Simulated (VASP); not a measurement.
# SrCd4Pt2 (P4_2/mnm) in VASP: further runs, part 3 of 4

VASP 6.6.1. Earlier steps stand in the parts before.

**5. Single point, r2SCAN**

This run uses another cell than the first one, of 22.81 Å³/atom.

The input, POSCAR:

```
SrCd4Pt2
1.0
    8.3895465800      0.0000000000      0.0000000000
    0.0000000000      8.3895465800      0.0000000000
    0.0000000000      0.0000000000      4.5361871000
Sr Cd Pt
2 8 4
Direct
    0.0000000000      0.0000000000      0.0000000000
    0.5000000000      0.5000000000      0.5000000000
    0.8398928759      0.4091051362      0.0000000000
    0.0908948638      0.3398928759      0.5000000000
    0.1601071241      0.5908948638      0.0000000000
    0.9091051362      0.6601071241      0.5000000000
    0.3398928759      0.0908948638      0.5000000000
    0.5908948638      0.1601071241      0.0000000000
    0.6601071241      0.9091051362      0.5000000000
    0.4091051362      0.8398928759      0.0000000000
    0.2810688508      0.2810688508      0.0000000000
    0.2189311492      0.7810688508      0.5000000000
    0.7189311492      0.7189311492      0.0000000000
    0.7810688508      0.2189311492      0.5000000000
```

The input, INCAR.step1:

```
SYSTEM = SrCd4Pt2
PREC = Accurate
ENCUT = 520
ISMEAR = -1
SIGMA = 0.1
LREAL = .False.
LASPH = .True.
NELM = 100
NBANDS = 91
GGA = PE
ALGO = Normal
EDIFF = 1E-4
LWAVE = .True.
LCHARG = .False.
LUSENCCL = .False.
```

The input, INCAR.step2:

```
SYSTEM = SrCd4Pt2
PREC = Accurate
ENCUT = 520
EDIFF = 1E-6
ISMEAR = -1
SIGMA = 0.1
LREAL = .False.
LASPH = .True.
NELM = 100
ALGO = Normal
ISIF = 2
LWAVE = .False.
LCHARG = .True.
METAGGA = R2SCAN
LMIXTAU = .True.
LELF = .True.
LVHAR = .True.
NBANDS = 91
ISTART = 1
LUSENCCL = .False.
```

The input, KPOINTS:

```
regular mesh
0
Gamma
  4 4 8
  0 0 0
```

Potentials or basis: VASP PAW PBE potentials, release 64 (Sr_sv, Cd, Pt).

Launch:

```bash
cat potpaw_PBE.64/Sr_sv/POTCAR potpaw_PBE.64/Cd/POTCAR potpaw_PBE.64/Pt/POTCAR > POTCAR
cp INCAR.step1 INCAR
mpirun -np 1 vasp_std > vasp.out
cp INCAR.step2 INCAR
mpirun -np 1 vasp_std > vasp.out
```

OUTCAR:

```text
SYSTEM = SrCd4Pt2
   PREC = Accurate
   ENCUT = 520
   EDIFF = 1E-6
   ISMEAR = -1
   LREAL = .False.
   LASPH = .True.
   NELM = 100
   ISIF = 2
   METAGGA = R2SCAN
   ISTART = 1

 ion  position               nearest neighbor table
   1  0.000  0.000  0.000-  11 3.33  13 3.33  12 3.45  14 3.45  12 3.45  14 3.45   8 3.69  10 3.69
                             3 3.69   5 3.69   9 3.72   6 3.72   4 3.72   6 3.72   7 3.72   9 3.72
   2  0.500  0.500  0.500-  12 3.33  14 3.33  13 3.45  11 3.45  11 3.45  13 3.45   7 3.69   9 3.69
                             4 3.69   6 3.69   3 3.72  10 3.72   3 3.72   5 3.72   8 3.72  10 3.72
   3  0.840  0.409  0.000-  13 2.79  14 2.82  14 2.82   8 2.95   5 3.09   4 3.15   4 3.15   6 3.15
                             6 3.15   1 3.69   2 3.72   2 3.72
   4  0.091  0.340  0.500-  14 2.79  11 2.82  11 2.82   7 2.95   6 3.09   5 3.15   3 3.15   5 3.15
                             3 3.15   2 3.69   1 3.72   1 3.72
   5  0.160  0.591  0.000-  11 2.79  12 2.82  12 2.82  10 2.95   3 3.09   4 3.15   4 3.15   6 3.15
                             6 3.15   1 3.69   2 3.72   2 3.72
   6  0.909  0.660  0.500-  12 2.79  13 2.82  13 2.82   9 2.95   4 3.09   3 3.15   3 3.15   5 3.15
                             5 3.15   2 3.69   1 3.72   1 3.72
   7  0.340  0.091  0.500-  12 2.79  11 2.82  11 2.82   4 2.95   9 3.09  10 3.15   8 3.15  10 3.15
                             8 3.15   2 3.69   1 3.72   1 3.72
   8  0.591  0.160  0.000-  11 2.79  14 2.82  14 2.82   3 2.95  10 3.09   7 3.15   7 3.15   9 3.15
                             9 3.15   1 3.69   2 3.72   2 3.72
   9  0.660  0.909  0.500-  14 2.79  13 2.82  13 2.82   6 2.95   7 3.09  10 3.15   8 3.15  10 3.15
                             8 3.15   2 3.69   1 3.72   1 3.72
  10  0.409  0.840  0.000-  13 2.79  12 2.82  12 2.82   5 2.95   8 3.09   9 3.15   7 3.15   9 3.15
                             7 3.15   1 3.69   2 3.72   2 3.72
  11  0.281  0.281  0.000-   5 2.79   8 2.79   7 2.82   4 2.82   4 2.82   7 2.82   1 3.33   2 3.45
                             2 3.45
  12  0.219  0.781  0.500-   6 2.79   7 2.79   5 2.82  10 2.82   5 2.82  10 2.82   2 3.33   1 3.45
                             1 3.45
  13  0.719  0.719  0.000-   3 2.79  10 2.79   9 2.82   6 2.82   6 2.82   9 2.82   1 3.33   2 3.45
                             2 3.45
  14  0.781  0.219  0.500-   4 2.79   9 2.79   8 2.82   3 2.82   3 2.82   8 2.82   2 3.33   1 3.45
                             1 3.45

  LATTYP: Found a simple tetragonal cell.
 ALAT       =     8.3895465800
 C/A-ratio  =     0.5406951445

  Lattice vectors:

 A1 = (   8.3895465800,   0.0000000000,   0.0000000000)
 A2 = (   0.0000000000,   8.3895465800,   0.0000000000)
 A3 = (   0.0000000000,   0.0000000000,   4.5361871000)

Analysis of symmetry for initial positions (statically):
=====================================================================
 Subroutine PRICEL returns:
 Original cell was already a primitive cell.

 Routine SETGRP: Setting up the symmetry group for a
 simple tetragonal supercell.

 Subroutine GETGRP returns: Found 16 space group operations
 (whereof  8 operations were pure point group operations)
 out of a pool of 16 trial point group operations.

The static configuration has the point symmetry D_2h.
 The point group associated with its full space group is D_4h.

Analysis of symmetry for dynamics (positions and initial velocities):
=====================================================================
 Subroutine PRICEL returns:
 Original cell was already a primitive cell.

 Routine SETGRP: Setting up the symmetry group for a
[... 123 lines left out ...]
   ISTART =      1    job   : 0-new  1-cont  2-samecut
   ICHARG =      0    charge: 1-file 2-atom 10-const
   ISPIN  =      1    spin polarized calculation?
   LNONCOLLINEAR =      F non collinear calculations
   LSORBIT =      F    spin-orbit coupling
   LASPH  =      T    aspherical Exc in radial PAW
   ENCUT  =  520.0 eV  38.22 Ry    6.18 a.u.  15.60 15.60  8.43*2*pi/ulx,y,z
   NELM   =    100;   NELMIN=  2; NELMDL=  0     # of ELM steps
   EDIFF  = 0.1E-05   stopping-criterion for ELM
   LREAL  =      F    real-space projection
   EDIFFG = 0.1E-04   stopping-criterion for IOM
   NSW    =      0    number of steps for IOM
   IBRION =     -1    ionic relax: 0-MD 1-quasi-New 2-CG
   NFREE  =      0    steps in history (QN), initial steepest desc. (CG)
   ISIF   =      2    stress and relaxation
   ISYM   =      2    0-nonsym 1-usesym 2-fastsym
   POTIM  = 0.5000    time-step for ionic-motion
   TEBEG  =    0.0;   TEEND  =   0.0 temperature during run
   PSTRESS=    0.0 pullay stress
   NELECT =     156.0000    total number of electrons
   NUPDOWN=      -1.0000    fix difference up-down
   EMIN   =  10.00;   EMAX   =-10.00  energy-range for DOS
   EFERMI =   0.00;   METHOD = LEGACY
   ISMEAR =    -1;   SIGMA  =   0.10  broadening in eV -4-tet -1-fermi 0-gaus
   EFERMI_NEDOS =   21; number of points for ismear=-14 and -15
   IALGO  =     38    algorithm
   IMIX   =      4    mixing-type and parameters
     AMIX     =   0.40;   BMIX     =  1.00
     AMIX_MAG =   1.60;   BMIX_MAG =  1.00
  volume/ion in A,a.u.               =      22.81       153.90
  Fermi-wavevector in a.u.,A,eV,Ry     =   1.289418  2.436647 22.621029  1.662599
  Thomas-Fermi vector in A             =   2.421312
   LORBIT       =      0    0 simple, 1 ext, 2 COOP (PROOUT), +10 PAW based schemes
   METAGGA = R2SCAN    functional components
   LHFCALC =     F    Hartree Fock is set to
   AEXX    =    0.0000 exact exchange contribution
   IVDW    =     0    specifies the selected vdW correction
   LEPSILON=     F    determine dielectric tensor
   LRPA    =     F    only Hartree local field effects (RPA)
 non-spin polarized calculation
  energy-cutoff  :      520.00
  volume of cell :      319.28
 maximum number of plane-waves:      8644
 NGX is ok and might be reduce to    64
   NGX = 31   NGY = 31   NGZ = 17

 number of electron     155.9999968 magnetization

 Free energy of the ion-electron system (eV)
  ---------------------------------------------------
  ext. energy  EPLUGINS =         0.00000000
  ---------------------------------------------------
  free energy    TOTEN  =      -404.33388980 eV

  energy without entropy =     -404.16884336  energy(sigma->0) =     -404.25136658

 E-fermi :   3.8154     XC(G=0): -11.4194

 val. band max:        3.8101127614   @ k =   0.2500   0.2500   0.2500
 cond. band min:       3.8384380037   @ k =   0.0000   0.0000   0.0000
 fundamental gap:      0.0283252424
 Fermi energy:         3.8154037435

 k-point     1 :       0.0000    0.0000    0.0000
  band No.  band energies     occupation
      1     -33.1995      2.00000
      2     -33.1992      2.00000
      3     -14.6100      2.00000
      4     -14.6100      2.00000
      5     -14.5895      2.00000
      6     -14.5877      2.00000
[... 2221 lines left out ...]
     89       6.7204      0.00000
     90       6.7204      0.00000

 [... further k-points ...]

 [bands above 90 left out]

------------------------ aborting loop because EDIFF is reached ----------------------------------------

  FORCE on cell =-STRESS in cart. coord.  units (eV):
  Direction    XX          YY          ZZ          XY          YZ          ZX
  --------------------------------------------------------------------------------------
  -------------------------------------------------------------------------------------
  Total       -4.2550595     -4.2550595     -5.4293264      0.0000000      0.0000000      0.0000000
  in kB      -21.3524781    -21.3524781    -27.2451119      0.0000000      0.0000000      0.0000000
  external PRESSURE =     -23.3166894 kB  Pullay stress =       0.0000000 kB

 VOLUME and BASIS-vectors are now :
 -----------------------------------------------------------------------------
  energy-cutoff  :      520.00
  volume of cell :      319.28
      direct lattice vectors                 reciprocal lattice vectors
     8.389546580  0.000000000  0.000000000     0.119195953  0.000000000  0.000000000
     0.000000000  8.389546580  0.000000000     0.000000000  0.119195953  0.000000000
     0.000000000  0.000000000  4.536187100     0.000000000  0.000000000  0.220449461

 POSITION                                       TOTAL-FORCE (eV/Angst)
 -----------------------------------------------------------------------------------
      0.00000      0.00000      0.00000        -0.000000      0.000000      0.000000
      4.19477      4.19477      2.26809        -0.000000      0.000000      0.000000
      7.04632      3.43221      0.00000         0.011313      0.001326     -0.000000
      0.76257      2.85155      2.26809        -0.001326      0.011313      0.000000
      1.34323      4.95734      0.00000        -0.011313     -0.001326      0.000000
      7.62698      5.53800      2.26809         0.001326     -0.011313     -0.000000
      2.85155      0.76257      2.26809         0.011313     -0.001326     -0.000000
      4.95734      1.34323      0.00000        -0.001326     -0.011313     -0.000000
      5.53800      7.62698      2.26809        -0.011313      0.001326      0.000000
      3.43221      7.04632      0.00000         0.001326      0.011313      0.000000
      2.35804      2.35804      0.00000         0.003874      0.003874      0.000000
      1.83673      6.55281      2.26809        -0.003874      0.003874      0.000000
      6.03151      6.03151      0.00000        -0.003874     -0.003874     -0.000000
      6.55281      1.83673      2.26809         0.003874     -0.003874     -0.000000
 -----------------------------------------------------------------------------------
    total drift:                                0.000000      0.000000     -0.000000

  FREE ENERGIE OF THE ION-ELECTRON SYSTEM (eV)
  ---------------------------------------------------
  free  energy   TOTEN  =      -404.3338897974 eV

  energy  without entropy=     -404.1688433552  energy(sigma->0) =     -404.25136658
```

Wall time 4.6 min (1 × NVIDIA H100 80GB with 1 thread of AMD EPYC 7R13 (Zen 3), shared host); peak memory 1.9 GiB.

What came out:

* Free energy: -404.3339 eV
* Pressure: -2.3 GPa
* Largest force: 0.011 eV/Å
* Band gap on the k mesh: zero (bands 78 and 79 overlap by 1.52 eV)

Forces on the atoms (eV/Å):
```
Sr   0.000  0.000  0.000
Sr   0.000  0.000  0.000
Cd   0.011  0.001  0.000
Cd  -0.001  0.011  0.000
Cd  -0.011 -0.001  0.000
Cd   0.001 -0.011  0.000
Cd   0.011 -0.001  0.000
Cd  -0.001 -0.011  0.000
Cd  -0.011  0.001  0.000
Cd   0.001  0.011  0.000
Pt   0.004  0.004  0.000
Pt  -0.004  0.004  0.000
Pt  -0.004 -0.004  0.000
Pt   0.004 -0.004  0.000
```

Stress tensor (GPa, compression positive):
```
-2.14  0.00  0.00
 0.00 -2.14  0.00
 0.00  0.00 -2.72
```

Caveat: the PAW data sets were made with another functional, which shifts forces and pressure a little; spin-orbit coupling is left out, which moves the levels of the heavy elements.

**6. Single point, r2SCAN**

This run uses another cell than the first one, of 23.24 Å³/atom.

The input, POSCAR:

```
SrCd4Pt2
1.0
    8.4429846300      0.0000000000      0.0000000000
    0.0000000000      8.4429846300      0.0000000000
    0.0000000000      0.0000000000      4.5650807900
Sr Cd Pt
2 8 4
Direct
    0.0000000000      0.0000000000      0.0000000000
    0.5000000000      0.5000000000      0.5000000000
    0.8385394090      0.4098352853      0.0000000000
    0.0901647147      0.3385394090      0.5000000000
    0.1614605910      0.5901647147      0.0000000000
    0.9098352853      0.6614605910      0.5000000000
    0.3385394090      0.0901647147      0.5000000000
    0.5901647147      0.1614605910      0.0000000000
    0.6614605910      0.9098352853      0.5000000000
    0.4098352853      0.8385394090      0.0000000000
    0.2803351200      0.2803351200      0.0000000000
    0.2196648800      0.7803351200      0.5000000000
    0.7196648800      0.7196648800      0.0000000000
    0.7803351200      0.2196648800      0.5000000000
```

The input, INCAR.step1:

```
SYSTEM = SrCd4Pt2
PREC = Accurate
ENCUT = 520
ISMEAR = -1
SIGMA = 0.1
LREAL = .FALSE.
LASPH = .TRUE.
NELM = 100
NBANDS = 91
GGA = PE
ALGO = Normal
EDIFF = 1E-4
LWAVE = .TRUE.
LCHARG = .FALSE.
LUSENCCL = .FALSE.
```

The input, INCAR.step2:

```
SYSTEM = SrCd4Pt2
PREC = Accurate
ENCUT = 520
EDIFF = 1E-7
ISMEAR = -1
SIGMA = 0.1
LREAL = .FALSE.
LASPH = .TRUE.
NELM = 100
ALGO = Normal
ISIF = 2
LWAVE = .FALSE.
LCHARG = .FALSE.
METAGGA = R2SCAN
LMIXTAU = .TRUE.
NBANDS = 91
ISTART = 1
LUSENCCL = .FALSE.
```

The input, KPOINTS:

```
regular mesh
0
G
  4 4 8
  0 0 0
```

Potentials or basis: VASP PAW PBE potentials, release 64 (Sr_sv, Cd, Pt).

Launch:

```bash
cat potpaw_PBE.64/Sr_sv/POTCAR potpaw_PBE.64/Cd/POTCAR potpaw_PBE.64/Pt/POTCAR > POTCAR
cp INCAR.step1 INCAR
mpirun -np 1 vasp_std > vasp.out
cp INCAR.step2 INCAR
mpirun -np 1 vasp_std > vasp.out
```

It took 4.6 min on 1 × NVIDIA H100 80GB with 1 thread of AMD EPYC 7R13 (Zen 3), shared host; peak memory 1.9 GiB.

The run converged. Its results:

| Item | Value |
| --- | --- |
| Free energy | -404.2204 eV |
| Pressure | -3.6 GPa |
| Largest force | 0.011 eV/Å |
| Band gap on the k mesh | zero (bands 78 and 79 overlap by 1.48 eV) |

Forces in eV/Å, atoms in the order of the input:
```
Sr   0.000  0.000  0.000
Sr   0.000  0.000  0.000
Cd   0.011  0.000  0.000
Cd   0.000  0.011  0.000
Cd  -0.011  0.000  0.000
Cd   0.000 -0.011  0.000
Cd   0.011  0.000  0.000
Cd   0.000 -0.011  0.000
Cd  -0.011  0.000  0.000
Cd   0.000  0.011  0.000
Pt   0.002  0.002  0.000
Pt  -0.002  0.002  0.000
Pt  -0.002 -0.002  0.000
Pt   0.002 -0.002  0.000
```

Stress tensor (GPa, compression positive):
```
-3.30  0.00  0.00
 0.00 -3.30  0.00
 0.00  0.00 -4.09
```

Levels at points of the mesh, in eV from the Fermi level:
```csv
k point,band 75,band 76,band 77,band 78,band 79,band 80,band 81,band 82
"(0.00, 0.00, 0.00)",-1.82,-1.69,0.03,0.28,1.82,1.98,1.98,2.33
"(0.50, 0.00, 0.00)",-0.32,-0.32,0.55,0.55,1.06,1.06,1.66,1.66
"(0.50, 0.50, 0.00)",-0.90,-0.90,0.23,0.23,0.66,0.66,1.34,1.34
"(0.00, 0.00, 0.50)",-1.58,-1.58,-1.50,-1.50,-0.20,-0.20,0.11,0.11
"(0.50, 0.00, 0.50)",-2.05,-2.05,-0.97,-0.97,-0.63,-0.63,0.90,0.90
"(0.50, 0.50, 0.50)",-2.05,-2.05,-0.20,-0.20,-0.05,-0.05,0.82,0.82
```

Caveat: the cell stands under tension; the PAW data sets were made with another functional, which shifts forces and pressure a little; spin-orbit coupling is left out, which moves the levels of the heavy elements.

[end of part 3 of 4]

The gap in the log of VASP goes by the Fermi energy; the results here count the filled bands.